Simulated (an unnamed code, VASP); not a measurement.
## InS: VASP beside the unnamed code

Aim: how closely do two programs agree when they are given the same cell, functional and k mesh? The cell is taken from a series of runs on this material, whose earlier steps may have relaxed, scaled, displaced or heated it; both programs get it as it stands.

Method: plane waves, with VASP 6.6.1 beside it; PBEsol, in the unnamed code.

### 1. The structure

Symmetry: Pnnm, No. 58, orthorhombic system. The conventional cell has a = 4.443 Å, b = 10.642 Å, c = 3.940 Å, α = 90.00°, β = 90.00°, γ = 90.00°. Nearest to In lie 3 S at 2.56 to 2.58 Å and 1 In at 2.80 Å. Nearest to S lie 3 In at 2.56 to 2.58 Å. Farther neighbours and most contacts between anions are not listed.

### 2. VASP: dielectric response, PBEsol

The response to a field tests empty states and converges slowly with the mesh.

Lines of VASP's logs that name or quote its potential files are left out.

Contents of INCAR:

```
SYSTEM = InS
PREC = Accurate
ENCUT = 400
EDIFF = 1E-08
NELM = 120
ISMEAR = 0
SIGMA = 0.01
LREAL = .FALSE.
ALGO = Normal
GGA = PS
NBANDS = 47
LORBIT = 11
LWAVE = .FALSE.
LCHARG = .FALSE.
ISIF = 2
LEPSILON = .TRUE.
LASPH = .TRUE.
GGA_COMPAT = .FALSE.
EFERMI = MIDGAP
KPAR = 2
```

Contents of POSCAR:

```
InS
1.0
    4.4430000000      0.0000000000      0.0000000000
    0.0000000000     10.6420000000      0.0000000000
    0.0000000000      0.0000000000      3.9400000000
In S
4 4
Direct
    0.3750000000      0.6210000000      0.5000000000
    0.6250000000      0.3790000000      0.5000000000
    0.8750000000      0.8790000000      0.0000000000
    0.1250000000      0.1210000000      0.0000000000
    0.5050000000      0.8550000000      0.5000000000
    0.4950000000      0.1450000000      0.5000000000
    0.0050000000      0.6450000000      0.0000000000
    0.9950000000      0.3550000000      0.0000000000
```

Contents of KPOINTS:

```
Automatic mesh
0
Gamma
5 2 6
0 0 0
```

PAW data sets: In_d and S (PBE family, release 64).

Command:

```console
$ mpirun -np 2 vasp_std
```

Numbers of over 12 decimals in the logs are rounded to 6 here.

Output:

```text
[banner, memory and clock lines left out]
running    2 mpi-ranks, on    1 nodes
 distrk:  each k-point on    1 cores,    2 groups
 distr:  one band on    1 cores,    1 groups

 POSCAR found type information on POSCAR InS
 POSCAR found :  2 types and       8 ions
|                                                                             |
|               ----> ADVICE to this user running VASP <----                  |
|                                                                             |
|     You enforced a specific xc type in the INCAR file but a different       |
|     [... a line on the potential file left out ...]
|     I HOPE YOU KNOW WHAT YOU ARE DOING!                                     |
|                                                                             |

 LDA part: xc-table for (Slater+PW92), standard interpolation
 POSCAR, INCAR and KPOINTS ok, starting setup
 FFT: planning ... GRIDC
 FFT: planning ... GRID_SOFT
 FFT: planning ... GRID
 WAVECAR not read
 entering main loop
       N       E                     dE             d eps       ncg     rms          rms(c)
DAV:   1     0.748221012812E+03    0.74822E+03   -0.29730E+04  2278   0.164E+03
DAV:   2     0.817551905414E+02   -0.66647E+03   -0.64705E+03  2256   0.454E+02
DAV:   3    -0.279245467826E+02   -0.10968E+03   -0.10656E+03  2804   0.194E+02
DAV:   4    -0.347746095592E+02   -0.68501E+01   -0.68067E+01  2840   0.488E+01
DAV:   5    -0.350064369273E+02   -0.23183E+00   -0.23170E+00  2977   0.866E+00    0.136E+01
DAV:   6    -0.336660775987E+02    0.13404E+01   -0.27243E+00  2987   0.216E+01    0.863E+00
DAV:   7    -0.336490435182E+02    0.17034E-01   -0.13695E+00  3376   0.746E+00    0.194E+00
DAV:   8    -0.336256811449E+02    0.23362E-01   -0.24222E-01  3338   0.465E+00    0.177E+00
DAV:   9    -0.336263597530E+02   -0.67861E-03   -0.24262E-02  2840   0.748E-01    0.726E-01
DAV:  10    -0.336256049246E+02    0.75483E-03   -0.56683E-03  3225   0.753E-01    0.446E-01
DAV:  11    -0.336256165212E+02   -0.11597E-04   -0.17634E-03  3272   0.396E-01    0.997E-02
DAV:  12    -0.336256076703E+02    0.88508E-05   -0.17028E-04  3536   0.125E-01    0.733E-02
DAV:  13    -0.336256091439E+02   -0.14736E-05   -0.15378E-05  3200   0.218E-02    0.524E-02
DAV:  14    -0.336256068875E+02    0.22564E-05   -0.15260E-05  3168   0.387E-02    0.134E-02
DAV:  15    -0.336256066355E+02    0.25204E-06   -0.24992E-06  3040   0.955E-03    0.975E-03
DAV:  16    -0.336256067789E+02   -0.14347E-06   -0.25113E-07  3240   0.255E-03    0.678E-03
DAV:  17    -0.336256068811E+02   -0.10221E-06   -0.25189E-08  2056   0.142E-03    0.275E-03
DAV:  18    -0.336256069235E+02   -0.42375E-07   -0.73339E-09  1611   0.700E-04    0.138E-03
DAV:  19    -0.336256069632E+02   -0.39702E-07   -0.66385E-09  1569   0.486E-04    0.597E-04
DAV:  20    -0.336256069716E+02   -0.83528E-08   -0.35708E-09  1548   0.553E-04
   1 F= -.33625607E+02 E0= -.33625607E+02  d E =0.000000E+00
 Linear response reoptimize wavefunctions to high precision
DAV:   1    -0.336256069821E+02   -0.10493E-07   -0.24673E-09  1534   0.278E-04
DAV:   2    -0.336256069822E+02   -0.10277E-09   -0.81808E-10  1506   0.223E-04
DAV:   3    -0.336256069821E+02    0.40927E-10   -0.34380E-10  1485   0.111E-04
 Linear response G [H, r] |phi>, progress :
  Direction:   1
       N       E                     dE             d eps       ncg     rms
RMM:   1    -0.206709291693E+03   -0.20671E+03    0.11474E+03  3160   0.173E+02
RMM:   2    -0.249397772449E+03   -0.42688E+02   -0.15514E+02  4091   0.489E+01
RMM:   3    -0.251973700310E+03   -0.25759E+01   -0.16320E+01  3931   0.183E+01
RMM:   4    -0.252106275672E+03   -0.13258E+00   -0.26534E+00  4193   0.694E+00
RMM:   5    -0.252134040267E+03   -0.27765E-01   -0.45981E-01  4141   0.272E+00
RMM:   6    -0.252137209627E+03   -0.31694E-02   -0.71223E-02  4327   0.104E+00
RMM:   7    -0.252139010970E+03   -0.18013E-02   -0.14508E-02  4514   0.427E-01
RMM:   8    -0.252139377097E+03   -0.36613E-03   -0.34605E-03  4710   0.177E-01
RMM:   9    -0.252139425722E+03   -0.48625E-04   -0.88232E-04  4683   0.815E-02
RMM:  10    -0.252139444867E+03   -0.19145E-04   -0.49196E-05  4838   0.370E-02
RMM:  11    -0.252139445866E+03   -0.99906E-06   -0.17045E-05  4716   0.187E-02
RMM:  12    -0.252139448159E+03   -0.22934E-05    0.52280E-05  4437   0.103E-02
RMM:  13    -0.252139447756E+03    0.40319E-06   -0.58318E-05  4224   0.717E-03
RMM:  14    -0.252139448046E+03   -0.29009E-06   -0.35585E-06  4158   0.579E-03
RMM:  15    -0.252139448196E+03   -0.14939E-06   -0.91775E-05  4114   0.509E-03
RMM:  16    -0.252139447964E+03    0.23134E-06   -0.92930E-05  4109   0.474E-03
RMM:  17    -0.252139448278E+03   -0.31353E-06   -0.86605E-05  4086   0.465E-03
RMM:  18    -0.252139447689E+03    0.58881E-06   -0.49114E-05  4059   0.458E-03
[...]
RMM:   7    -0.518294381915E+01   -0.10829E-05   -0.39404E-05  4369   0.201E-02
RMM:   8    -0.518294396033E+01   -0.14118E-06   -0.21381E-05  4381   0.114E-02
RMM:   9    -0.518294395327E+01    0.70600E-08   -0.20279E-06  4636   0.443E-03
RMM:  10    -0.518294399464E+01   -0.41374E-07    0.48494E-07  3885   0.167E-03
RMM:  11    -0.518294397974E+01    0.14905E-07   -0.19845E-06  3290   0.677E-04
RMM:  12    -0.518294399072E+01   -0.10982E-07    0.93452E-07  2909   0.388E-04
[...]
RMM:   8    -0.468632775250E+01   -0.90437E-07   -0.13366E-05  4340   0.989E-03
RMM:   9    -0.468632776245E+01   -0.99501E-08   -0.11429E-06  4533   0.382E-03
RMM:  10    -0.468632778625E+01   -0.23800E-07    0.27486E-06  3893   0.155E-03
RMM:  11    -0.468632778540E+01    0.84812E-09    0.34974E-06  3154   0.598E-04
RMM:  12    -0.468632778501E+01    0.39033E-09   -0.68735E-08  2772   0.312E-04
 change of polarisation eV/A/(eV/A) component  3 :     1.867     0.000     9.373
 dielectric tensor                  component  3 :     1.813     0.000    10.104
 Linear response to external field, progress :
  Direction:   1
       N       E                     dE             d eps       ncg     rms          rms(c)
RMM:   1    -0.379705731472E+01   -0.37971E+01   -0.15306E+01  3203   0.790E+00
RMM:   2    -0.516757945135E+01   -0.13705E+01   -0.28946E-01  4082   0.225E+00    0.401E+00
RMM:   3    -0.478137038327E+01    0.38621E+00   -0.70308E-01  4295   0.215E+00    0.202E+00
RMM:   4    -0.482112856791E+01   -0.39758E-01   -0.21570E-01  4326   0.128E+00    0.865E-01
RMM:   5    -0.489978211004E+01   -0.78654E-01   -0.18896E-03  4076   0.640E-01    0.337E-01
RMM:   6    -0.493100445347E+01   -0.31222E-01   -0.34471E-02  4249   0.223E-01    0.165E-01
RMM:   7    -0.493492199421E+01   -0.39175E-02    0.77791E-03  4228   0.115E-01    0.366E-02
RMM:   8    -0.493809316116E+01   -0.31712E-02   -0.50893E-03  3720   0.539E-02    0.153E-02
RMM:   9    -0.493811361081E+01   -0.20450E-04   -0.24496E-04  4246   0.240E-02    0.116E-02
RMM:  10    -0.493821745545E+01   -0.10384E-03   -0.25279E-05  4187   0.872E-03    0.128E-02
RMM:  11    -0.493829967404E+01   -0.82219E-04   -0.10120E-04  4450   0.354E-03    0.220E-02
RMM:  12    -0.493813945556E+01    0.16022E-03   -0.31154E-05  3818   0.505E-03    0.528E-03
RMM:  13    -0.493813397538E+01    0.54802E-05    0.10845E-04  3840   0.243E-03    0.243E-03
RMM:  14    -0.493813457048E+01   -0.59510E-06    0.34143E-05  4246   0.117E-03    0.213E-03
RMM:  15    -0.493813156533E+01    0.30051E-05    0.37378E-05  4325   0.575E-04    0.985E-04
RMM:  16    -0.493813212500E+01   -0.55967E-06    0.14697E-05  4335   0.391E-04    0.137E-03
RMM:  17    -0.493813226625E+01   -0.14125E-06    0.16191E-05  3794   0.289E-04    0.152E-03
RMM:  18    -0.493813164248E+01    0.62378E-06    0.22847E-05  3991   0.204E-04    0.156E-03
RMM:  19    -0.493813160621E+01    0.36269E-07    0.19348E-05  3628   0.155E-04    0.169E-03
RMM:  20    -0.493813080302E+01    0.80318E-06    0.26743E-05  3209   0.141E-04    0.152E-03
 change of polarisation eV/A/(eV/A) component  1 :     9.328     0.000     1.758
 dielectric tensor                  component  1 :    10.061     0.000     1.708
 Linear response to external field, progress :
  Direction:   2
       N       E                     dE             d eps       ncg     rms          rms(c)
RMM:   1    -0.618717808239E+01   -0.61872E+01   -0.34031E+01  3323   0.826E+00
RMM:   2    -0.789900885642E+01   -0.17118E+01   -0.45674E-01  4074   0.224E+00    0.530E+00
RMM:   3    -0.761577401638E+01    0.28323E+00   -0.33505E-01  3999   0.288E+00    0.306E+00
RMM:   4    -0.778766897450E+01   -0.17189E+00   -0.34607E-01  4236   0.248E+00    0.109E+00
RMM:   5    -0.784370131263E+01   -0.56032E-01   -0.23588E-02  4105   0.796E-01    0.588E-01
RMM:   6    -0.789310871252E+01   -0.49407E-01   -0.27743E-03  4259   0.356E-01    0.924E-02
RMM:   7    -0.788718936910E+01    0.59193E-02   -0.80584E-04  3827   0.129E-01    0.565E-02
RMM:   8    -0.788803917668E+01   -0.84981E-03   -0.22164E-04  4210   0.641E-02    0.242E-02
RMM:   9    -0.788828284542E+01   -0.24367E-03    0.55635E-05  4365   0.302E-02    0.266E-02
RMM:  10    -0.788828958170E+01   -0.67363E-05    0.23305E-05  4379   0.103E-02    0.393E-02
RMM:  11    -0.788864996898E+01   -0.36039E-03   -0.30253E-05  3911   0.688E-03    0.379E-02
RMM:  12    -0.788861313232E+01    0.36837E-04    0.37949E-05  4274   0.295E-03    0.366E-02
RMM:  13    -0.788864829976E+01   -0.35167E-04    0.57488E-06  4011   0.140E-03    0.351E-02
 change of polarisation eV/A/(eV/A) component  2 :     0.000    15.021    -0.000
 dielectric tensor                  component  2 :     0.000    15.590    -0.000
 Linear response to external field, progress :
  Direction:   3
       N       E                     dE             d eps       ncg     rms          rms(c)
RMM:   1    -0.389082986288E+01   -0.38908E+01   -0.16665E+01  3114   0.771E+00
RMM:   2    -0.467507478639E+01   -0.78424E+00   -0.26647E-01  4077   0.214E+00    0.367E+00
RMM:   3    -0.448599296921E+01    0.18908E+00   -0.28101E-01  3915   0.171E+00    0.201E+00
RMM:   4    -0.460872442164E+01   -0.12273E+00   -0.31335E-01  4148   0.182E+00    0.504E-01
RMM:   5    -0.464664963564E+01   -0.37925E-01   -0.23998E-02  3836   0.665E-01    0.170E-01
RMM:   6    -0.466739013369E+01   -0.20740E-01   -0.31225E-03  3938   0.307E-01    0.830E-02
RMM:   7    -0.467168964771E+01   -0.42995E-02   -0.11720E-03  4389   0.132E-01    0.283E-02
RMM:   8    -0.467116924532E+01    0.52040E-03   -0.29588E-04  4233   0.632E-02    0.209E-02
RMM:   9    -0.467108697620E+01    0.82269E-04   -0.34568E-05  4186   0.260E-02    0.588E-03
RMM:  10    -0.467072000982E+01    0.36697E-03   -0.28537E-05  4525   0.103E-02    0.662E-03
RMM:  11    -0.467071788847E+01    0.21213E-05   -0.56575E-06  4446   0.351E-03    0.104E-02
RMM:  12    -0.467069662111E+01    0.21267E-04   -0.22139E-06  4334   0.135E-03    0.834E-03
RMM:  13    -0.467067459117E+01    0.22030E-04    0.71428E-06  4422   0.122E-03    0.355E-03
RMM:  14    -0.467067274669E+01    0.18445E-05   -0.35294E-06  4334   0.500E-04    0.304E-03
RMM:  15    -0.467066661424E+01    0.61324E-05    0.94892E-07  4399   0.323E-04    0.196E-03
RMM:  16    -0.467066452087E+01    0.20934E-05   -0.20358E-06  4506   0.315E-04    0.778E-04
RMM:  17    -0.467066215024E+01    0.23706E-05    0.47556E-07  3890   0.160E-04    0.474E-04
RMM:  18    -0.467066011219E+01    0.20381E-05   -0.71905E-07  3995   0.153E-04    0.105E-04
RMM:  19    -0.467065918077E+01    0.93142E-06    0.27446E-07  2995   0.105E-04    0.257E-05
RMM:  20    -0.467065897300E+01    0.20777E-06   -0.40762E-07  2175   0.913E-05    0.144E-05
RMM:  21    -0.467065890769E+01    0.65311E-07    0.28714E-07  1954   0.882E-05    0.206E-06
 change of polarisation eV/A/(eV/A) component  3 :     1.795     0.000     8.772
 dielectric tensor                  component  3 :     1.743     0.000     9.521
 Born effective charges drift removed
```

OUTCAR, selected parts (step 2):

```text
ion  position               nearest neighbor table
   1  0.375  0.621  0.500-   5 2.56   7 2.58   7 2.58   2 2.80
   2  0.625  0.379  0.500-   6 2.56   8 2.58   8 2.58   1 2.80
   3  0.875  0.879  0.000-   7 2.56   5 2.58   5 2.58   4 2.80
   4  0.125  0.121  0.000-   8 2.56   6 2.58   6 2.58   3 2.80
   5  0.505  0.855  0.500-   1 2.56   3 2.58   3 2.58
   6  0.495  0.145  0.500-   2 2.56   4 2.58   4 2.58
   7  0.005  0.645  0.000-   3 2.56   1 2.58   1 2.58
   8  0.995  0.355  0.000-   4 2.56   2 2.58   2 2.58

  LATTYP: Found a simple orthorhombic cell.
 ALAT       =     3.9400000000
 B/A-ratio  =     1.1276649746
 C/A-ratio  =     2.7010152284

 Subroutine GETGRP returns: Found  8 space group operations
 (whereof  4 operations were pure point group operations)

The static configuration has the point symmetry C_2h.
 The point group associated with its full space group is D_2h.

 Found     24 irreducible k-points:

   k-points           NKPTS =     24   k-points in BZ     NKDIM =     24   number of bands    NBANDS=     47

   dimension x,y,z NGX =    30 NGY =   70 NGZ =   28
   dimension x,y,z NGXF=    60 NGYF=  140 NGZF=   56

   ENCUT  =  400.0 eV  29.40 Ry    5.42 a.u.   7.25 17.35  6.43*2*pi/ulx,y,z

   NELECT =      76.0000    total number of electrons

 k-points in reciprocal lattice and weights: Automatic mesh
   0.00000000  0.00000000  0.00000000       0.017
   0.20000000  0.00000000  0.00000000       0.033
   0.40000000  0.00000000  0.00000000       0.033
   0.00000000  0.50000000  0.00000000       0.017
   0.20000000  0.50000000  0.00000000       0.033
   0.40000000  0.50000000  0.00000000       0.033
   0.00000000  0.00000000  0.16666667       0.033
   0.20000000  0.00000000  0.16666667       0.067
   0.40000000  0.00000000  0.16666667       0.067
[...]
0.20000000  0.50000000  0.50000000       0.033
   0.40000000  0.50000000  0.50000000       0.033

 average (electrostatic) potential at core
       1 -94.9970       2 -94.9970       3 -94.9970       4 -94.9970       5 -85.5433
       6 -85.5433       7 -85.5433       8 -85.5433

  Total       -1.0344690     -2.1121400     -0.4945438      0.0000000      0.0000000      0.0000000
  in kB       -8.8967685    -18.1650875     -4.2532365      0.0000000      0.0000000      0.0000000
  external PRESSURE =     -10.4383642 kB  Pullay stress =       0.0000000 kB

  energy-cutoff  :      400.00
  volume of cell :      186.29
      direct lattice vectors                 reciprocal lattice vectors
     4.443000000  0.000000000  0.000000000     0.225073149  0.000000000  0.000000000
     0.000000000 10.642000000  0.000000000     0.000000000  0.093967299  0.000000000
     0.000000000  0.000000000  3.940000000     0.000000000  0.000000000  0.253807107

 POSITION                                       TOTAL-FORCE (eV/Angst)
 -----------------------------------------------------------------------------------
      1.66612      6.60868      1.97000         0.051757      0.051134      0.000000
      2.77687      4.03332      1.97000        -0.051757     -0.051134      0.000000
      3.88762      9.35432      0.00000         0.051757     -0.051134      0.000000
      0.55537      1.28768      0.00000        -0.051757      0.051134     -0.000000
      2.24372      9.09891      1.97000        -0.006474     -0.435596      0.000000
      2.19928      1.54309      1.97000         0.006474      0.435596      0.000000
      0.02222      6.86409      0.00000        -0.006474      0.435596      0.000000
      4.42078      3.77791      0.00000         0.006474     -0.435596      0.000000
 -----------------------------------------------------------------------------------
    total drift:                                0.000000     -0.000000     -0.000000

 MACROSCOPIC STATIC DIELECTRIC TENSOR (including local field effects in DFT)
 ------------------------------------------------------
          10.060998     0.000000     0.000000
          -0.000000    15.590420     0.000000
           0.000000     0.000000     9.520769
 ------------------------------------------------------

 PIEZOELECTRIC TENSOR (including local field effects)  for field in x, y, z        (C/m^2)
          XX          YY          ZZ          XY          YZ          ZX
  --------------------------------------------------------------------------------
  x     0.00000     0.00000     0.00000     0.00000     0.00000     0.00000
  y     0.00000     0.00000     0.00000     0.00000     0.00000     0.00000
  z     0.00000     0.00000     0.00000     0.00000     0.00000     0.00000

 BORN EFFECTIVE CHARGES (including local field effects) (in |e|, cummulative output)
 ---------------------------------------------------------------------------------
 ion    1
    1     2.58326     0.47385     0.00000
    2    -0.33752     2.93366     0.00000
    3     0.00000     0.00000     2.96782
 ion    2
    1     2.58326     0.47385     0.00000
    2    -0.33752     2.93366     0.00000
    3     0.00000     0.00000     2.96782
 ion    3
    1     2.58326    -0.47385     0.00000
    2     0.33752     2.93366     0.00000
    3     0.00000     0.00000     2.96782
 ion    4
    1     2.58326    -0.47385     0.00000
    2     0.33752     2.93366     0.00000
    3     0.00000     0.00000     2.96782
 ion    5
    1    -2.58326    -0.64050     0.00000
    2    -0.49826    -2.93366     0.00000
    3     0.00000     0.00000    -2.96782
 ion    6
    1    -2.58326    -0.64050     0.00000
    2    -0.49826    -2.93366     0.00000
    3     0.00000     0.00000    -2.96782
 ion    7
    1    -2.58326     0.64050     0.00000
    2     0.49826    -2.93366     0.00000
    3     0.00000     0.00000    -2.96782
 ion    8
    1    -2.58326     0.64050     0.00000
    2     0.49826    -2.93366     0.00000
    3     0.00000     0.00000    -2.96782
```

The gap is read on the k-mesh alone, so it is an upper bound where the band edges lie off the mesh. Energies printed during the response cycles are not total energies of the cell. The dielectric response converges more slowly with the mesh than energies do, so tensor and charges may still move on a finer one. The PAW data sets were made with PBE, which is usual practice but a small mismatch for other functionals.

(Continued in part 2 of 2.)

[Lines on the potential files, build, host, timing and source positions are cut from VASP's logs without a mark.]

[Logs are printed without paths, hosts, clocks, repeated set-up lines and the standing remarks that a program may print on its own settings, such as how far it seeks lower states.]

[Hosts, paths, dates, database ids (printed as entryN), source tags and the programs' standing remarks are cut or masked in the printed files.]

[VASP runs that did not converge can be left out without a line of their own.]
